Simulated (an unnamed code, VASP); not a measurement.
## Cross-check of As2S3 between VASP and the unnamed code

Aim: how closely do two programs agree when they are given the same cell, functional and k mesh? Of the first pair: The structure shown is the start of the unnamed-code relaxation below; VASP solves that cell, so the two are compared at the walk's first step.

Calculated with the unnamed code; plane waves, with VASP 6.6.1 beside it; PBE with D3(BJ).

### Step 1. Set-up

The cell holds 10 atoms: 6 S and 4 As. Its edges and angles: a = 11.475 Å, b = 4.256 Å, c = 32.800 Å, α = 90.0°, β = 90.0°, γ = 89.3°. It derives from As2S3. Vacuum lies along c.

### Step 2. The unnamed code: relaxation, PBE with D3(BJ)

The unnamed code runs on its PAW soft_1 files.

The two programs are compared at the cell with which this relaxation starts, whose forces are those of its first step.

input.yaml reads:

```yaml
crystal:
  lattice:
    - [11.475, 0.0, 0.0]
    - [0.050510039, 4.2557002639, 0.0]
    - [0.0, 0.0, 32.8]
  atoms:
    - { symbol: S, position: [0.84738, 0.4899, 0.4570115367] }
    - { symbol: S, position: [0.40151, 0.49189, 0.4624161173] }
    - { symbol: As, position: [0.98677, 0.13928, 0.4792050604] }
    - { symbol: As, position: [0.26469, 0.13726, 0.482980386] }
    - { symbol: S, position: [0.62234, 0.94104, 0.4872871162] }
    - { symbol: S, position: [0.12234, 0.44104, 0.5127128838] }
    - { symbol: As, position: [0.76469, 0.63726, 0.517019614] }
    - { symbol: As, position: [0.48677, 0.63928, 0.5207949396] }
    - { symbol: S, position: [0.90151, 0.99189, 0.5375838827] }
    - { symbol: S, position: [0.34738, 0.9899, 0.5429884633] }
  periodic: [true, true, false]
kpoints:
  mp_grid: { grid: [2, 6, 1] }
hamiltonian:
  xc: pbe
  dispersion: d3bj
  pseudopotentials: { kind: paw, paw: { folder: soft_1 } }
scf:
  occupations: { method: fermi_dirac, width: 0.02 }
relax:
  f_tol: 0.01
  max_steps: 100
  cell: {}
```

The run is started by

```console
> dft run input.yaml --threads 4 --pin off --max-ram 17510MiB --backend cpu --events-out ev --progress --plain --runs-dir out
```

Numbers of over 12 decimals in the logs are rounded to 6 here.

What it wrote:

```text
Engine: dft, aarch64-unknown-linux-gnu
Pseudopotentials: kind: paw
Pseudopotential: S, paw, valence charge 6, recommended cutoff 420 eV (normal), soft_1/S.paw
Pseudopotential: As, paw, valence charge 15, recommended cutoff 420 eV (normal), soft_1/As.paw
Functional definition: PBE
  parameter kappa = 0.804
  parameter beta = 0.066725
  exchange = pbe_x(kappa = kappa, mu = beta*pi^2/3)
  correlation = pbe_c(beta = beta)
Crystal: 10 atoms, lattice volume = 1601.760 Å³
Basis set: ecut = 420 eV, 31255 PW (Γ), exchange–correlation on 160×60×450 points (8 copies of the dense FFT grid, shifted against one another)
Bands: 58, of which v1, the nominal top of the filled ones, is band 48 counted from 1 (47 counted from 0)
Symmetry: 2 space group operations
Space group: Pc (ITA 7), of the structure as read, at distance tolerance 1.2e-4 Å
k-points: 8 of 12 (time reversal used)
Non-local potential: S, projectors of the file, l = 0: 2, l = 1: 2, l = 2: 1
Non-local potential: As, projectors of the file, l = 0: 2, l = 1: 2, l = 2: 3, l = 3: 1
PAW form: soft (Blöchl's): semilocal exchange-correlation on the pseudo side does not see the compensation charge
PAW one-centre angular grid: S, 110 points (default); XC on 64 Gauss nodes
PAW one-centre angular grid: As, 590 points (default); XC on 64 Gauss nodes
Initial density: superposition of atomic densities (neutral atoms: chi_scale 0, normalization atom)
Initial wavefunctions: pseudopotential atomic-orbital guess
Functional: x = pbe(κ = 0.804, μ = 0.219515), c = pbe(β = 0.066725)
SCF iter   1: F=—  HF=-24841.420971 eV  |F-HF|=—  |Δ(HF+E_count)|=         —  Δρ=1.56e-2  dr2=5.56e0  ethr=3.10e-3  ⟨swp⟩=12.0  Hψ=2480  notcnv=0
preconditioner: auto → Resta (q_TF=auto, 1.707 Å⁻¹)  ε∞=1.6  [insulator: Δε(μ)=2.597 eV  Ē_g=9.326 eV  σ=0.020 eV  W_gap=1.00  n_scr=132 (ndim 8)  ℏωp=6.9 eV  f_vac=0.810  D(μ)=0.00/eV (n_scr^D=0)  ε∞_Penn≈1.6  vacuum switching on, ρ_ref=6.3e-3 e/Å³]
SCF iter   2: F=—  HF=-24840.287119 eV  |F-HF|=—  |Δ(HF+E_count)|=    1.13e0  Δρ=7.70e-3  dr2=1.13e0  ethr=3.10e-3  ⟨swp⟩=3.9  Hψ=882  notcnv=0  defer=29
SCF iter   3: F=—  HF=-24840.070568 eV  |F-HF|=—  |Δ(HF+E_count)|=   2.17e-1  Δρ=3.82e-3  dr2=1.67e-1  ethr=1.17e-3  ⟨swp⟩=3.8  Hψ=881  notcnv=0  defer=29
SCF iter   4: F=—  HF=-24840.056351 eV  |F-HF|=—  |Δ(HF+E_count)|=   1.42e-2  Δρ=1.15e-3  dr2=1.57e-2  ethr=1.74e-4  ⟨swp⟩=2.8  Hψ=777  notcnv=0  defer=29
SCF iter   5: F=—  HF=-24840.057087 eV  |F-HF|=—  |Δ(HF+E_count)|=   7.36e-4  Δρ=3.20e-4  dr2=2.97e-3  ethr=1.64e-5  ⟨swp⟩=3.5  Hψ=918  notcnv=0  defer=29
SCF iter   6: F=—  HF=-24840.056646 eV  |F-HF|=—  |Δ(HF+E_count)|=   4.41e-4  Δρ=1.06e-4  dr2=1.06e-4  ethr=3.10e-6  ⟨swp⟩=2.6  Hψ=649  notcnv=0  defer=29
SCF iter   7: F=—  HF=-24840.056662 eV  |F-HF|=—  |Δ(HF+E_count)|=   1.60e-5  Δρ=3.54e-5  dr2=2.73e-5  ethr=1.10e-7  ⟨swp⟩=3.5  Hψ=982  notcnv=0  defer=29
SCF iter   8: F=—  HF=-24840.056619 eV  |F-HF|=—  |Δ(HF+E_count)|=   4.26e-5  Δρ=1.35e-5  dr2=7.26e-6  ethr=2.84e-8  ⟨swp⟩=2.8  Hψ=702  notcnv=0  defer=29
SCF iter   9: F=—  HF=-24840.056618 eV  |F-HF|=—  |Δ(HF+E_count)|=   1.15e-6  Δρ=4.03e-6  dr2=2.09e-7  ethr=7.57e-9  ⟨swp⟩=2.4  Hψ=630  notcnv=0  defer=29
SCF iter  10: F=-24840.056618 eV  HF=-24840.056618 eV  |F-HF|=2.27e-8  |Δ(HF+E_count)|=   1.74e-7  Δρ=1.39e-6  dr2=4.56e-8  ethr=1.04e-10  ⟨swp⟩=6.5  Hψ=2106  notcnv=0
SCF 1 converged in 10 iterations: F = -24840.056618 eV  dr2 = 4.56e-8
  greatest PAW one-centre occupation: 0.999 electrons in one spin orbital (limit 2), on the As atom at site 6 (counted from 0), in its partial waves of l = 2
relax step   1: F+E_penalty+E_count = -24840.05661799 eV  Δ(F+E_penalty+E_count) = +0.000e0 eV  max|allowed force component| = 4.403e-1 eV/Å  Δτ_max = 0.0000 Å  P = +0.185 N/m  Ω = 1601.760 Å³  fix = [c, alpha, beta]  reactions: c +0.000 N/m  (10 SCF iters, dr2 threshold 1.00e-7 eV, accepted)
[...]
relax step   7: F+E_penalty+E_count = -24840.09894131 eV  Δ(F+E_penalty+E_count) = -1.086e-4 eV  max|allowed force component| = 4.798e-3 eV/Å  Δτ_max = 0.0086 Å  P = -0.006 N/m  Ω = 1583.573 Å³  energy of the carried Pulay correction = +3.542e-4 eV  fix = [c, alpha, beta]  reactions: c +0.000 N/m  (10 SCF iters, accepted)
[...]
relax step   8: F+E_penalty+E_count = -24840.09898083 eV  Δ(F+E_penalty+E_count) = -3.951e-5 eV  max|allowed force component| = 2.572e-3 eV/Å  Δτ_max = 0.0119 Å  P = -0.004 N/m  Ω = 1584.665 Å³  energy of the carried Pulay correction = +3.328e-4 eV  fix = [c, alpha, beta]  reactions: c +0.000 N/m  (9 SCF iters, accepted)
[...]
relax step   9: F+E_penalty+E_count = -24840.09867644 eV  Δ(F+E_penalty+E_count) = +3.044e-4 eV  max|allowed force component| = 2.576e-3 eV/Å  Δτ_max = 0.0000 Å  P = -0.005 N/m  Ω = 1584.665 Å³  fix = [c, alpha, beta]  reactions: c +0.000 N/m  stress off target by 1.04e-2 N/m on what of the cell is left free  SCF on the basis re-selected at this cell (its energy is not comparable with the rows above)  (7 SCF iters)
basis re-selected at this cell: Δ(F+E_penalty+E_count) = +3.044e-4 eV, ΔP = -0.001 N/m vs the last step (what re-selecting the basis moved, of the pressure what is left beyond the Pulay correction that the steps carried, after the strain that the cell walked since its last selection, with what the two solves' SCF thresholds leave and, on support functions, any second-order correction that the steps lacked; it is no m [...]
SCF converged after 7 iterations
Free energy (F): -24840.098676 eV
Harris-Foulkes:  -24840.098676 eV  (|F-HF|=4.05e-9)
Internal energy: -24840.098676 eV  (E = F + TS)
E sigma→0 (E₀):  -24840.098676 eV
Fermi energy:    -4.813600 eV
--- Per-component energies (eV) ---
  E_band       = -2286.998106
  E_kinetic    = 1010.164195
  E_local      = -132221.564310  (includes V_loc(G=0)·N_el)
  E_nonlocal   = -1360.283636
  E_hartree    = 65788.275884
  E_xc         = -808.099209
  E_vxc        = -781.378924  (∫ρ·V_xc dr)
  E_paw        = -11706.539393  (= ΣΔE_a)
  E_vpaw       = -510.488030  (= ΣTr[D̂ρ^β])
  E_aug_tail   = -0.000027  (compensation charges beyond the density's cutoff)
  E_ewald      = 54459.857263
  E_disp       = -1.909442  (pairwise vdW)
  E_smearing   = -0.000000  (= −TS)
  E_closure    = -0.000000  (closes the sum)
  Σ components = -24840.098676   (vs F -24840.098676, Δ=0.00e0)
--- Forces (eV/Å), atoms counted from 1 ---
  atom   1  S     -0.00257635     0.00045920    -0.00022951
  atom   2  S      0.00032890    -0.00050600     0.00043327
  atom   3  As     0.00171267     0.00067594     0.00051123
  atom   4  As    -0.00092499    -0.00014094     0.00072104
  atom   5  S      0.00145979    -0.00048750    -0.00023184
  atom   6  S      0.00145979    -0.00048750     0.00023184
  atom   7  As    -0.00092499    -0.00014094    -0.00072104
  atom   8  As     0.00171267     0.00067594    -0.00051123
  atom   9  S      0.00032890    -0.00050600    -0.00043327
  atom  10  S     -0.00257635     0.00045920     0.00022951
  max |Σ_I F_I| component: 1.39e-6 eV/Å
--- 2D stress c σ (N/m, compression-positive) ---
       -0.008383       0.004220       0.000000
        0.004220      -0.001295       0.000000
        0.000000       0.000000       0.000000
  P = ½ c Tr σ = -0.0048 N/m
--- Relaxed structure (8 steps of the walk, 8 accepted, 1 SCFs on fresh bases) ---
  F+E_penalty+E_count = -24840.09867644 eV   max|allowed force component| = 2.576e-3 eV/Å   (the final SCF, on the basis selected at the relaxed cell)
  cell:  # Å, volume = 1584.6648 Å³
    - [11.399651, -0.069130, 0.0]
    - [0.024540, 4.237959, 0.0]
    - [0.0, 0.0, 32.8]
  atoms:
    - { symbol: S, position: [0.841108, 0.488702, 0.459357] }
    - { symbol: S, position: [0.407992, 0.488769, 0.459313] }
    - { symbol: As, position: [0.983296, 0.135616, 0.479449] }
    - { symbol: As, position: [0.265736, 0.135679, 0.479419] }
    - { symbol: S, position: [0.624558, 0.950603, 0.490530] }
    - { symbol: S, position: [0.124558, 0.450603, 0.509470] }
    - { symbol: As, position: [0.765736, 0.635679, 0.520581] }
    - { symbol: As, position: [0.483296, 0.635616, 0.520551] }
    - { symbol: S, position: [0.907992, 0.988769, 0.540687] }
    - { symbol: S, position: [0.341108, 0.988702, 0.540643] }
```

Elapsed: 2.3 min, on 4 threads of Arm Neoverse V1, shared host; peak memory 2.3 GiB.

### Step 3. VASP: single point, PBE with D3(BJ), start cell, pair 1

The same cell, functional, mesh and smearing now go to VASP, with its own data sets.

Lines of VASP's logs that name or quote its potential files are left out.

INCAR reads:

```
SYSTEM = As2S3
PREC = Accurate
ENCUT = 400
EDIFF = 1E-06
NELM = 120
ISMEAR = -1
SIGMA = 0.02
LREAL = .FALSE.
ALGO = Normal
GGA = PE
IVDW = 12
NBANDS = 38
LORBIT = 11
LWAVE = .FALSE.
LCHARG = .FALSE.
ISIF = 2
LDIPOL = .TRUE.
IDIPOL = 3
DIPOL = 0.5 0.5 0.5
LVHAR = .TRUE.
LASPH = .TRUE.
GGA_COMPAT = .FALSE.
EFERMI = MIDGAP
NELMDL = -8
KPAR = 2
```

POSCAR reads:

```
As2S3
1.0
   11.4750000000      0.0000000000      0.0000000000
    0.0505100000      4.2557000000      0.0000000000
    0.0000000000      0.0000000000     32.8000000000
S As
6 4
Direct
    0.8473799690      0.4899001339      0.4570115244
    0.4015100339      0.4918899359      0.4624161280
    0.6223399624      0.9410400169      0.4872871037
    0.1223399624      0.4410400169      0.5127128963
    0.9015100329      0.9918901708      0.5375838720
    0.3473799690      0.9899001339      0.5429884756
    0.9867700188      0.1392800244      0.4792050610
    0.2646900220      0.1372599102      0.4829803963
    0.7646900209      0.6372601452      0.5170196037
    0.4867700188      0.6392800244      0.5207949390
```

KPOINTS reads:

```
Automatic mesh
0
Gamma
2 6 1
0 0 0
```

The projector-augmented-wave data sets are S and As (PBE family, release 64).

The run is started by

```console
> mpirun -np 2 vasp_std
```

What it wrote:

```text
[banner, memory and clock lines left out]
running    2 mpi-ranks, on    1 nodes
 distrk:  each k-point on    1 cores,    2 groups
 distr:  one band on    1 cores,    1 groups

 POSCAR found type information on POSCAR S As
 POSCAR found :  2 types and      10 ions
 LDA part: xc-table for (Slater+PW92), standard interpolation
 POSCAR, INCAR and KPOINTS ok, starting setup
 FFT: planning ... GRIDC
 FFT: planning ... GRID_SOFT
 FFT: planning ... GRID
 WAVECAR not read
 entering main loop
       N       E                     dE             d eps       ncg     rms          rms(c)
DAV:   1     0.416256722337E+03    0.41626E+03   -0.13608E+04   696   0.775E+02
DAV:   2     0.516253926992E+02   -0.36463E+03   -0.35129E+03   952   0.157E+02
DAV:   3    -0.413565113597E+02   -0.92982E+02   -0.92457E+02   760   0.865E+01
DAV:   4    -0.458415335576E+02   -0.44850E+01   -0.44131E+01   792   0.243E+01
DAV:   5    -0.459939516550E+02   -0.15242E+00   -0.15161E+00   970   0.381E+00
DAV:   6    -0.459955677894E+02   -0.16161E-02   -0.16144E-02   802   0.419E-01
DAV:   7    -0.459956139943E+02   -0.46205E-04   -0.46196E-04   968   0.653E-02
DAV:   8    -0.459956147225E+02   -0.72820E-06   -0.72743E-06   720   0.737E-03    0.179E+01
DAV:   9    -0.446804830918E+02    0.13151E+01   -0.27591E+00   650   0.649E+00    0.128E+01
DAV:  10    -0.446499896606E+02    0.30493E-01   -0.12322E+00   730   0.391E+00    0.144E+00
DAV:  11    -0.446164877270E+02    0.33502E-01   -0.11678E-01   762   0.153E+00    0.977E-01
DAV:  12    -0.446145396295E+02    0.19481E-02   -0.30909E-02   736   0.666E-01    0.245E-01
DAV:  13    -0.446135953781E+02    0.94425E-03   -0.27533E-03   824   0.245E-01    0.162E-01
DAV:  14    -0.446129431108E+02    0.65227E-03   -0.11803E-03   768   0.133E-01    0.535E-02
[...]
DAV:  22    -0.446160131509E+02   -0.86074E-04   -0.21492E-06   634   0.421E-03    0.268E-03
DAV:  23    -0.446160586976E+02   -0.45547E-04   -0.77657E-07   554   0.239E-03    0.200E-03
DAV:  24    -0.446160822903E+02   -0.23593E-04   -0.54071E-07   524   0.203E-03    0.710E-04
DAV:  25    -0.446160911747E+02   -0.88843E-05   -0.20175E-07   576   0.109E-03    0.519E-04
DAV:  26    -0.446160956826E+02   -0.45079E-05   -0.91933E-08   558   0.854E-04    0.215E-04
DAV:  27    -0.446160971591E+02   -0.14765E-05   -0.21457E-08   472   0.404E-04    0.160E-04
DAV:  28    -0.446160988367E+02   -0.16776E-05   -0.26471E-08   550   0.387E-04    0.702E-05
DAV:  29    -0.446160991299E+02   -0.29320E-06   -0.53171E-10   412   0.213E-04
   1 F= -.46506763E+02 E0= -.46506763E+02  d E =0.000000E+00
```

OUTCAR, selected parts (step 3):

```text
ion  position               nearest neighbor table
   1  0.847  0.490  0.457-   9 2.27   7 2.29
   2  0.402  0.492  0.462-  10 2.24   8 2.29
   3  0.622  0.941  0.487-   9 2.29  10 2.31
   4  0.122  0.441  0.513-   8 2.29   7 2.31
   5  0.902  0.992  0.538-   7 2.24   9 2.29
   6  0.347  0.990  0.543-   8 2.27  10 2.29
   7  0.987  0.139  0.479-   5 2.24   1 2.29   4 2.31
   8  0.265  0.137  0.483-   6 2.27   4 2.29   2 2.29
   9  0.765  0.637  0.517-   1 2.27   3 2.29   5 2.29
  10  0.487  0.639  0.521-   2 2.24   6 2.29   3 2.31

  LATTYP: Found a simple monoclinic cell.
 ALAT       =     4.2559997357
 B/A-ratio  =     7.7067673959
 C/A-ratio  =     2.6961937765
 COS(beta)  =    -0.0118679519

 Subroutine GETGRP returns: Found  2 space group operations
 (whereof  1 operations were pure point group operations)

The static configuration has the point symmetry C_1 .
 The point group associated with its full space group is C_1h.

 Found      8 irreducible k-points:

   k-points           NKPTS =      8   k-points in BZ     NKDIM =      8   number of bands    NBANDS=     38

   dimension x,y,z NGX =    80 NGY =   28 NGZ =  216
   dimension x,y,z NGXF=   160 NGYF=   56 NGZF=  432

   ENCUT  =  400.0 eV  29.40 Ry    5.42 a.u.  18.71  6.94 53.49*2*pi/ulx,y,z

   NELECT =      56.0000    total number of electrons

 k-points in reciprocal lattice and weights: Automatic mesh
   0.00000000  0.00000000  0.00000000       0.083
   0.50000000 -0.00000000  0.00000000       0.083
   0.00000000  0.16666667  0.00000000       0.167
   0.50000000  0.16666667  0.00000000       0.167
   0.00000000  0.33333333  0.00000000       0.167
   0.50000000  0.33333333  0.00000000       0.167
   0.00000000  0.50000000  0.00000000       0.083
   0.50000000  0.50000000  0.00000000       0.083

 dipolmoment           0.000000      0.000000     -0.000000 electrons x Angstroem

 average (electrostatic) potential at core
       1 -95.4589       2 -95.4629       3 -95.4394       4 -95.4394       5 -95.4629
       6 -95.4590       7 -59.3214       8 -59.3087       9 -59.3087      10 -59.3214

 E-fermi :  -3.5569

 k-point     1 :       0.0000    0.0000    0.0000
  band No.  band energies     occupation
    ...
     24      -5.5261      2.00000
     25      -5.1647      2.00000
     26      -5.1016      2.00000
     27      -4.9601      2.00000
     28      -4.9132      2.00000
     29      -2.5124      0.00000
     30      -1.9570      0.00000
     31      -1.9365      0.00000
     32      -1.7280      0.00000
     33      -1.7078      0.00000
    ...

 k-point     2 :       0.5000   -0.0000    0.0000
  band No.  band energies     occupation
    ...
     24      -5.5356      2.00000
     25      -5.2146      2.00000
     26      -5.2146      2.00000
     27      -4.8158      2.00000
     28      -4.8158      2.00000
     29      -2.2017      0.00000
     30      -2.2017      0.00000
     31      -1.9125      0.00000
     32      -1.9125      0.00000
     33      -1.3912      0.00000
    ...

 k-point     3 :       0.0000    0.1667    0.0000
  band No.  band energies     occupation
    ...
     24      -5.3220      2.00000
     25      -5.1955      2.00000
     26      -5.0824      2.00000
     27      -5.0288      2.00000
     28      -4.7607      2.00000
     29      -2.3284      0.00000
     30      -2.1238      0.00000
     31      -1.5644      0.00000
     32      -1.5629      0.00000
     33      -1.2276      0.00000
    ...

 Edisp (eV)   -1.89066

  Total       0.40227     0.86081     2.01066    -0.40642     0.00000     0.00000
  in kB       0.40237     0.86104     2.01119    -0.40653     0.00000     0.00000
  external pressure =        1.09 kB  Pullay stress =        0.00 kB

  energy-cutoff  :      400.00
  volume of cell :     1601.76
      direct lattice vectors                 reciprocal lattice vectors
    11.475000000  0.000000000  0.000000000     0.087145969 -0.001034317  0.000000000
     0.050510000  4.255700000  0.000000000     0.000000000  0.234978969  0.000000000
     0.000000000  0.000000000 32.800000000     0.000000000  0.000000000  0.030487805

 POSITION                                       TOTAL-FORCE (eV/Angst)
 -----------------------------------------------------------------------------------
      9.74843      2.08487     14.98998        -0.074103      0.087726     -0.136696
      4.63217      2.09334     15.16725         0.025782     -0.052423     -0.456153
      7.18888      4.00478     15.98302        -0.068926      0.176071     -0.129192
      1.42613      1.87693     16.81698        -0.068926      0.176071      0.129192
     10.39493      4.22119     17.63275         0.025782     -0.052423      0.456153
      4.03619      4.21272     17.81002        -0.074103      0.087726      0.136696
     11.33022      0.59273     15.71793         0.051910     -0.072133     -0.268945
      3.04425      0.58414     15.84176         0.065337     -0.139241     -0.067745
      8.80701      2.71199     16.95824         0.065337     -0.139241      0.067745
      5.61798      2.72058     17.08207         0.051910     -0.072133      0.268945
 -----------------------------------------------------------------------------------
    total drift:                               -0.000439      0.000651      0.000015

  FREE ENERGIE OF THE ION-ELECTRON SYSTEM (eV)
  ---------------------------------------------------
  free  energy   TOTEN  =       -46.5067633146 eV

  energy  without entropy=      -46.5067633146  energy(sigma->0) =      -46.50676331

 vacuum level on the upper side and lower side of the slab         1.266         1.266

 total charge
# of ion       s       p       d       tot
------------------------------------------
    1        1.367   2.315   0.000   3.682
    2        1.367   2.324   0.000   3.691
    3        1.372   2.296   0.000   3.668
    4        1.372   2.296   0.000   3.668
    5        1.367   2.324   0.000   3.691
    6        1.367   2.315   0.000   3.682
    7        1.315   1.272   0.087   2.674
    8        1.317   1.268   0.087   2.672
    9        1.317   1.268   0.087   2.672
   10        1.315   1.272   0.087   2.674
--------------------------------------------------
tot         13.477  18.950   0.349  32.775

[... 3 further parts left out ...]
```

(Part 1 of 2 ends here.)

[Lines on the potential files, build, host, timing and source positions are cut from VASP's logs without a mark.]

[Logs are printed without paths, hosts, clocks, repeated set-up lines and the standing remarks that a program may print on its own settings, such as how far it seeks lower states.]

[Hosts, paths, dates, database ids (printed as entryN), source tags and the programs' standing remarks are cut or masked in the printed files.]

[VASP runs that did not converge can be left out without a line of their own.]
